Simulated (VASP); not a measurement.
# AgBr: what moves the LDA gap besides the functional

Aim: test what besides the functional moves the gap of AgBr. The starting structure is a measured crystal structure from the Crystallography Open Database. Cell and atoms stay as given unless a step says otherwise.

Program: VASP 6.6.1. Level of theory: Kohn-Sham DFT with plane waves and PAW; LDA. Results are calculated unless marked as measured.

The database entry behind the starting cell differs from later determinations by our own check (about 0.6 % short of the room-temperature cell), so it need not match the best structure at ambient conditions.

**1. Set-up**

The structure is cubic, space group Fm-3m (No. 225). Conventional cell: a = 5.740 Å, b = 5.740 Å, c = 5.740 Å, α = 90.00°, β = 90.00°, γ = 90.00°. Nearest to Ag lie 6 Br at 2.87 Å. Br has 6 Ag at 2.87 Å nearest. Farther neighbours and most contacts between anions are not listed.

Structure file:

```xyz
2
Lattice="0.0000 2.8702 2.8702 2.8702 0.0000 2.8702 2.8702 2.8702 0.0000" Properties=species:S:1:pos:R:3 pbc="T T T"
Ag    0.0000    0.0000    0.0000
Br    2.8702    2.8702    2.8702
```

**2. Reference bands**

INCAR

```
SYSTEM = AgBr
PREC = Accurate
ENCUT = 350
EDIFF = 1E-06
NELM = 100
ISMEAR = 0
SIGMA = 0.03
LREAL = .FALSE.
ALGO = Normal
GGA = CA
NBANDS = 21
LORBIT = 11
LWAVE = .FALSE.
LCHARG = .FALSE.
KPAR = 4
```

POSCAR

```
AgBr
1.0
    0.0000000000      2.8701500000      2.8701500000
    2.8701500000      0.0000000000      2.8701500000
    2.8701500000      2.8701500000      0.0000000000
Ag Br
1 1
Direct
    0.0000000000      0.0000000000      0.0000000000
    0.5000000000      0.5000000000      0.5000000000
```

KPOINTS

```
Automatic mesh
0
Gamma
6 6 6
0 0 0
```

KPOINTS_OPT

```
Line mode
10
Line-mode
Reciprocal
  0.00000000   0.00000000   0.00000000 GAMMA
  0.50000000   0.00000000   0.50000000 X

  0.50000000   0.00000000   0.50000000 X
  0.50000000   0.25000000   0.75000000 W

  0.50000000   0.25000000   0.75000000 W
  0.37500000   0.37500000   0.75000000 K

  0.37500000   0.37500000   0.75000000 K
  0.00000000   0.00000000   0.00000000 GAMMA

  0.00000000   0.00000000   0.00000000 GAMMA
  0.50000000   0.50000000   0.50000000 L

  0.50000000   0.50000000   0.50000000 L
  0.62500000   0.25000000   0.62500000 U

  0.62500000   0.25000000   0.62500000 U
  0.50000000   0.25000000   0.75000000 W

  0.50000000   0.25000000   0.75000000 W
  0.50000000   0.50000000   0.50000000 L

  0.50000000   0.50000000   0.50000000 L
  0.37500000   0.37500000   0.75000000 K

  0.62500000   0.25000000   0.62500000 U
  0.50000000   0.00000000   0.50000000 X
```

The projector-augmented-wave data sets are Ag and Br (LDA family, release 64).

Run with:

```console
mpirun -np 4 vasp_std
```

Output:

```text
[banner, memory and clock lines left out]
running    4 mpi-ranks, on    1 nodes
 distrk:  each k-point on    1 cores,    4 groups
 distr:  one band on    1 cores,    1 groups

 POSCAR found type information on POSCAR AgBr
 POSCAR found :  2 types and       2 ions
 LDA part: xc-table for (Slater(with rela. corr.)+CA(PZ))
 , standard interpolation
 POSCAR, INCAR and KPOINTS ok, starting setup
 FFT: planning ... GRIDC
 FFT: planning ... GRID_SOFT
 FFT: planning ... GRID
 WAVECAR not read
 entering main loop
       N       E                     dE             d eps       ncg     rms          rms(c)
DAV:   1     0.759232959572E+02    0.75923E+02   -0.61905E+03   712   0.538E+02
DAV:   2    -0.364967212382E+01   -0.79573E+02   -0.73403E+02   790   0.155E+02
DAV:   3    -0.645835239199E+01   -0.28087E+01   -0.27917E+01   782   0.285E+01
DAV:   4    -0.647259258468E+01   -0.14240E-01   -0.14239E-01   767   0.224E+00
DAV:   5    -0.647272672008E+01   -0.13414E-03   -0.13413E-03   808   0.213E-01    0.616E+00
DAV:   6    -0.636646540477E+01    0.10626E+00   -0.11221E-01   753   0.476E+00    0.414E+00
DAV:   7    -0.635973266319E+01    0.67327E-02   -0.26791E-02   772   0.867E-01    0.165E+00
DAV:   8    -0.635826101997E+01    0.14716E-02   -0.23529E-03   772   0.353E-01    0.183E-01
DAV:   9    -0.635817679601E+01    0.84224E-04   -0.17790E-04   767   0.128E-01    0.332E-02
DAV:  10    -0.635817758118E+01   -0.78517E-06   -0.73746E-06   775   0.330E-02
   1 F= -.63581776E+01 E0= -.63581776E+01  d E =-.135713E-20
 Start KPOINTS_OPT (optional k-point list driver)
k-point batch [1-16\100]
       N       E                     dE             ncg
DAV:   1     0.118011255858E+04   -0.47361E+04      680
DAV:   2    -0.134425084131E+03   -0.13145E+04      757
DAV:   3    -0.179804310953E+03   -0.45379E+02      825
DAV:   4    -0.180061249148E+03   -0.25694E+00      760
DAV:   5    -0.180064345940E+03   -0.30968E-02      867
DAV:   6    -0.180064400455E+03   -0.54515E-04      771
DAV:   7    -0.180064401576E+03   -0.11214E-05      779
DAV:   8    -0.180064401634E+03   -0.57448E-07      509
[...]
k-point batch [97-100\100]
       N       E                     dE             ncg
DAV:   1     0.680105025016E+04   -0.17382E+04      168
DAV:   2     0.647136533581E+04   -0.32968E+03      196
DAV:   3     0.646088142905E+04   -0.10484E+02      208
DAV:   4     0.646081912222E+04   -0.62307E-01      188
DAV:   5     0.646081836790E+04   -0.75432E-03      208
DAV:   6     0.646081835386E+04   -0.14031E-04      207
DAV:   7     0.646081835359E+04   -0.27695E-06      200
```

Elapsed: 12 s, on 4 MPI ranks of AMD EPYC 7R43, shared host; peak memory 0.45 GiB.

Lines that name or quote the potential files are left out of all logs, and their timing lines are given in words.

OUTCAR, selected parts (step 2):

```text
ion  position               nearest neighbor table
   1  0.000  0.000  0.000-   2 2.87   2 2.87   2 2.87   2 2.87   2 2.87   2 2.87
   2  0.500  0.500  0.500-   1 2.87   1 2.87   1 2.87   1 2.87   1 2.87   1 2.87

  LATTYP: Found a face centered cubic cell.
 ALAT       =     5.7403000000

 Subroutine GETGRP returns: Found 48 space group operations
 (whereof 48 operations were pure point group operations)

The static configuration has the point symmetry O_h .

 Found     16 irreducible k-points:

   k-points           NKPTS =     16   k-points in BZ     NKDIM =     16   number of bands    NBANDS=     21

   dimension x,y,z NGX =    28 NGY =   28 NGZ =   28
   dimension x,y,z NGXF=    56 NGYF=   56 NGZF=   56

   ENCUT  =  350.0 eV  25.72 Ry    5.07 a.u.   6.19  6.19  6.19*2*pi/ulx,y,z

   NELECT =      18.0000    total number of electrons

 k-points in reciprocal lattice and weights: Automatic mesh
   0.00000000  0.00000000  0.00000000       0.005
   0.16666667  0.00000000  0.00000000       0.037
   0.33333333  0.00000000  0.00000000       0.037
   0.50000000  0.00000000  0.00000000       0.019
   0.16666667  0.16666667  0.00000000       0.028
   0.33333333  0.16666667  0.00000000       0.111
   0.50000000  0.16666667  0.00000000       0.111
  -0.33333333  0.16666667  0.00000000       0.111
  -0.16666667  0.16666667  0.00000000       0.056
[...]
-0.33333333  0.33333333  0.16666667       0.111
  -0.33333333  0.50000000  0.16666667       0.056

 average (electrostatic) potential at core
       1 -74.0899       2 -67.9930

 E-fermi :   3.6875

 k-point     1 :       0.0000    0.0000    0.0000
  band No.  band energies     occupation
    ...
      5       0.6310      2.00000
      6       0.6310      2.00000
      7       1.5651      2.00000
      8       1.5651      2.00000
      9       1.5651      2.00000
     10       3.9010      0.00000
     11      13.3252      0.00000
     12      13.3252      0.00000
     13      13.3252      0.00000
     14      14.3740      0.00000
    ...

 k-point     2 :       0.1667    0.0000    0.0000
  band No.  band energies     occupation
    ...
      5       0.7072      2.00000
      6       0.7072      2.00000
      7       1.1078      2.00000
      8       2.2553      2.00000
      9       2.2553      2.00000
     10       5.2648      0.00000
     11      11.3669      0.00000
     12      12.4760      0.00000
     13      12.4760      0.00000
     14      14.3379      0.00000
    ...

 k-point     3 :       0.3333    0.0000    0.0000
  band No.  band energies     occupation
    ...
      5       0.8652      2.00000
      6       0.8652      2.00000
      7       1.1933      2.00000
      8       3.1185      2.00000
      9       3.1185      2.00000
     10       6.7729      0.00000
     11       9.9574      0.00000
     12      10.7705      0.00000
     13      10.7705      0.00000
     14      14.6010      0.00000
    ...

  Total       -1.3450831     -1.3450831     -1.3450831     -0.0000000      0.0000000     -0.0000000
  in kB      -45.5738716    -45.5738716    -45.5738716     -0.0000000      0.0000000     -0.0000000
  external PRESSURE =     -45.5738716 kB  Pullay stress =       0.0000000 kB

  energy-cutoff  :      350.00
  volume of cell :       47.29
      direct lattice vectors                 reciprocal lattice vectors
     0.000000000  2.870150000  2.870150000    -0.174206923  0.174206923  0.174206923
     2.870150000  0.000000000  2.870150000     0.174206923 -0.174206923  0.174206923
     2.870150000  2.870150000  0.000000000     0.174206923  0.174206923 -0.174206923

 POSITION                                       TOTAL-FORCE (eV/Angst)
 -----------------------------------------------------------------------------------
      0.00000      0.00000      0.00000        -0.000000      0.000000      0.000000
      2.87015      2.87015      2.87015         0.000000      0.000000     -0.000000
 -----------------------------------------------------------------------------------
    total drift:                                0.000000      0.000000      0.000000

  FREE ENERGIE OF THE ION-ELECTRON SYSTEM (eV)
  ---------------------------------------------------
  free  energy   TOTEN  =        -6.3581775812 eV

  energy  without entropy=       -6.3581775812  energy(sigma->0) =       -6.35817758

 total charge
# of ion       s       p       d       tot
------------------------------------------
    1        0.240   0.159   9.327   9.725
    2        1.618   3.164   0.028   4.810
--------------------------------------------------
tot          1.858   3.323   9.355  14.535

[... 3 further parts left out ...]
```

Spin-orbit coupling is off here; it would split degenerate levels. At this level the cell is under a tension of 4.6 GPa, so at these settings it is away from equilibrium.

The reference gap is 0.405 eV.

**3. Bands with cell and atoms relaxed by LDA**

Against step 2 the input has another starting structure. The cell comes from a relaxation at this level, not shown (43.62 Å³).

INCAR is that of step 2.

POSCAR

```
AgBr
1.0
    0.0000000000      2.7940245495      2.7940245495
    2.7940245495      0.0000000000      2.7940245495
    2.7940245495      2.7940245495      0.0000000000
Ag Br
1 1
Direct
    0.0000000000      0.0000000000      0.0000000000
    0.5000000000      0.5000000000      0.5000000000
```

KPOINTS is that of step 2.

KPOINTS_OPT is that of step 2.

Run with:

```console
mpirun -np 4 vasp_std
```

Output:

```text
[... set-up lines as in an earlier step ...]
 entering main loop
       N       E                     dE             d eps       ncg     rms          rms(c)
DAV:   1     0.760160683386E+02    0.76016E+02   -0.64036E+03   736   0.552E+02
DAV:   2    -0.400522296004E+01   -0.80021E+02   -0.73293E+02   802   0.154E+02
DAV:   3    -0.651131197522E+01   -0.25061E+01   -0.24937E+01   815   0.274E+01
DAV:   4    -0.652341686264E+01   -0.12105E-01   -0.12104E-01   752   0.208E+00
[...]
DAV:   8    -0.640919617846E+01    0.12315E-02   -0.19819E-03   787   0.329E-01    0.184E-01
DAV:   9    -0.640910227816E+01    0.93900E-04   -0.21249E-04   772   0.118E-01    0.373E-02
DAV:  10    -0.640910263182E+01   -0.35366E-06   -0.49587E-06   793   0.263E-02
   1 F= -.64091026E+01 E0= -.64091026E+01  d E =-.887066E-11
 Start KPOINTS_OPT (optional k-point list driver)
k-point batch [1-16\100]
       N       E                     dE             ncg
DAV:   1     0.136884313875E+04   -0.48611E+04      704
DAV:   2     0.581307602031E+02   -0.13107E+04      775
DAV:   3     0.140329562994E+02   -0.44098E+02      810
DAV:   4     0.137896131850E+02   -0.24334E+00      775
DAV:   5     0.137867972476E+02   -0.28159E-02      863
DAV:   6     0.137867493775E+02   -0.47870E-04      776
DAV:   7     0.137867485378E+02   -0.83978E-06      698
[...]
k-point batch [97-100\100]
       N       E                     dE             ncg
DAV:   1     0.663466904843E+04   -0.19321E+04      184
DAV:   2     0.632450671088E+04   -0.31016E+03      188
DAV:   3     0.631587452797E+04   -0.86322E+01      208
DAV:   4     0.631583127110E+04   -0.43257E-01      198
DAV:   5     0.631583079150E+04   -0.47960E-03      224
DAV:   6     0.631583078359E+04   -0.79073E-05      209
DAV:   7     0.631583078347E+04   -0.12682E-06      187
```

It took 10 s on 4 MPI ranks; peak memory 0.41 GiB.

OUTCAR, selected parts (step 3):

```text
  Total       -0.1227218     -0.1227218     -0.1227218     -0.0000000     -0.0000000      0.0000000
  in kB       -4.5072506     -4.5072506     -4.5072506     -0.0000000     -0.0000000      0.0000000
  external PRESSURE =      -4.5072506 kB  Pullay stress =       0.0000000 kB

 POSITION                                       TOTAL-FORCE (eV/Angst)
 -----------------------------------------------------------------------------------
      0.00000      0.00000      0.00000        -0.000000     -0.000000     -0.000000
      2.79402      2.79402      2.79402         0.000000      0.000000      0.000000
 -----------------------------------------------------------------------------------
    total drift:                                0.000000     -0.000000     -0.000000

  FREE ENERGIE OF THE ION-ELECTRON SYSTEM (eV)
  ---------------------------------------------------
  free  energy   TOTEN  =        -6.4091026318 eV

  energy  without entropy=       -6.4091026318  energy(sigma->0) =       -6.40910263

[... 1 part as in an earlier step ...]

[... 2 further parts left out ...]
[key lines of the parts left out:]
E-fermi :   4.6841
```

With cell and atoms relaxed by LDA the gap is 0.410 eV, +0.006 eV from the reference.

**4. Bands with no band path**

Against step 2 the input has no band path (also changed: NBANDS).

INCAR: that of step 3 with these lines changed.

```diff
@@ -10,3 +10,3 @@
 GGA = CA
-NBANDS = 21
+NBANDS = 15
 LORBIT = 11
```

POSCAR

```
AgBr
1.0
    0.0000000000      2.8701500000      2.8701500000
    2.8701500000      0.0000000000      2.8701500000
    2.8701500000      2.8701500000      0.0000000000
Ag Br
1 1
Direct
    0.0000000000      0.0000000000      0.0000000000
    0.5000000000      0.5000000000      0.5000000000
```

KPOINTS is that of step 3.

Run with:

```console
mpirun -np 4 vasp_std
```

Output:

```text
[... set-up lines as in an earlier step ...]
 entering main loop
       N       E                     dE             d eps       ncg     rms          rms(c)
DAV:   1     0.741212904782E+02    0.74121E+02   -0.66953E+03   512   0.754E+02
DAV:   2    -0.393842638192E+01   -0.78060E+02   -0.73171E+02   592   0.189E+02
DAV:   3    -0.645907773100E+01   -0.25207E+01   -0.25168E+01   550   0.350E+01
DAV:   4    -0.647259801274E+01   -0.13520E-01   -0.13520E-01   606   0.286E+00
[...]
DAV:  10    -0.635817741522E+01   -0.10810E-05   -0.13073E-05   571   0.516E-02    0.162E-02
DAV:  11    -0.635817886605E+01   -0.14508E-05   -0.36412E-06   578   0.142E-02    0.469E-03
DAV:  12    -0.635817863784E+01    0.22821E-06   -0.32016E-07   324   0.558E-03
   1 F= -.63581786E+01 E0= -.63581786E+01  d E =-.376719E-12
```

Run time: 3.8 s. Hardware: 4 MPI ranks; peak memory 0.41 GiB; 12 s of CPU time.

Parts of OUTCAR (step 4):

```text
  Total       -1.3406776     -1.3406776     -1.3406776      0.0000000     -0.0000000      0.0000000
  in kB      -45.4246051    -45.4246051    -45.4246051      0.0000000     -0.0000000      0.0000000
  external PRESSURE =     -45.4246051 kB  Pullay stress =       0.0000000 kB

 POSITION                                       TOTAL-FORCE (eV/Angst)
 -----------------------------------------------------------------------------------
      0.00000      0.00000      0.00000         0.000000     -0.000000     -0.000000
      2.87015      2.87015      2.87015         0.000000      0.000000      0.000000
 -----------------------------------------------------------------------------------
    total drift:                                0.000000      0.000000      0.000000

  FREE ENERGIE OF THE ION-ELECTRON SYSTEM (eV)
  ---------------------------------------------------
  free  energy   TOTEN  =        -6.3581786378 eV

  energy  without entropy=       -6.3581786378  energy(sigma->0) =       -6.35817864

[... 1 part as in an earlier step ...]

[... 2 further parts left out ...]
[key lines of the parts left out:]
E-fermi :   3.6347
```

With no band path the gap is 0.405 eV, +0.000 eV from the reference, read on the mesh alone.

**5. Bands with a cutoff of 400 eV**

Against step 2 the input has ENCUT = 400.

INCAR: that of step 4 with these lines changed.

```diff
@@ -2,3 +2,3 @@
 PREC = Accurate
-ENCUT = 350
+ENCUT = 400
 EDIFF = 1E-06
@@ -10,3 +10,3 @@
 GGA = CA
-NBANDS = 15
+NBANDS = 21
 LORBIT = 11
```

POSCAR is that of step 4.

KPOINTS is that of step 4.

KPOINTS_OPT is that of step 3.

Run with:

```console
mpirun -np 4 vasp_std
```

Output:

```text
[... set-up lines as in an earlier step ...]
 entering main loop
       N       E                     dE             d eps       ncg     rms          rms(c)
DAV:   1     0.875245147024E+02    0.87525E+02   -0.66744E+03   688   0.605E+02
DAV:   2    -0.312419747678E+01   -0.90649E+02   -0.83226E+02   777   0.164E+02
DAV:   3    -0.645314894052E+01   -0.33290E+01   -0.33083E+01   812   0.321E+01
DAV:   4    -0.647245496905E+01   -0.19306E-01   -0.19304E-01   747   0.269E+00
[...]
DAV:   8    -0.635831494669E+01    0.14464E-02   -0.23790E-03   782   0.359E-01    0.181E-01
DAV:   9    -0.635823142750E+01    0.83519E-04   -0.18127E-04   762   0.132E-01    0.328E-02
DAV:  10    -0.635823213485E+01   -0.70735E-06   -0.76337E-06   767   0.338E-02
   1 F= -.63582321E+01 E0= -.63582321E+01  d E =-.476884E-21
 Start KPOINTS_OPT (optional k-point list driver)
k-point batch [1-16\100]
       N       E                     dE             ncg
DAV:   1     0.131394267775E+04   -0.48001E+04      672
DAV:   2    -0.127358435188E+03   -0.14413E+04      783
DAV:   3    -0.180234467948E+03   -0.52876E+02      792
DAV:   4    -0.180549813027E+03   -0.31535E+00      808
DAV:   5    -0.180553356426E+03   -0.35434E-02      837
DAV:   6    -0.180553419209E+03   -0.62784E-04      809
DAV:   7    -0.180553420475E+03   -0.12652E-05      755
DAV:   8    -0.180553420512E+03   -0.37561E-07      550
[...]
k-point batch [97-100\100]
       N       E                     dE             ncg
DAV:   1     0.727148074165E+04   -0.18400E+04      168
DAV:   2     0.690135034214E+04   -0.37013E+03      196
DAV:   3     0.688781119096E+04   -0.13539E+02      208
DAV:   4     0.688773374031E+04   -0.77451E-01      188
DAV:   5     0.688773288104E+04   -0.85927E-03      216
DAV:   6     0.688773286578E+04   -0.15258E-04      214
DAV:   7     0.688773286552E+04   -0.26072E-06      187
```

The job ended after 13 s (4 MPI ranks; peak memory 0.5 GiB).

[end of part 1 of 2]

[Lines on the potential files, build, host, timing and source positions are cut from VASP's logs without a mark.]

[Logs are printed without paths, hosts, clocks, repeated set-up lines and the standing remarks that a program may print on its own settings, such as how far it seeks lower states.]

[Hosts, paths, dates, database ids (printed as entryN), source tags and the programs' standing remarks are cut or masked in the printed files.]
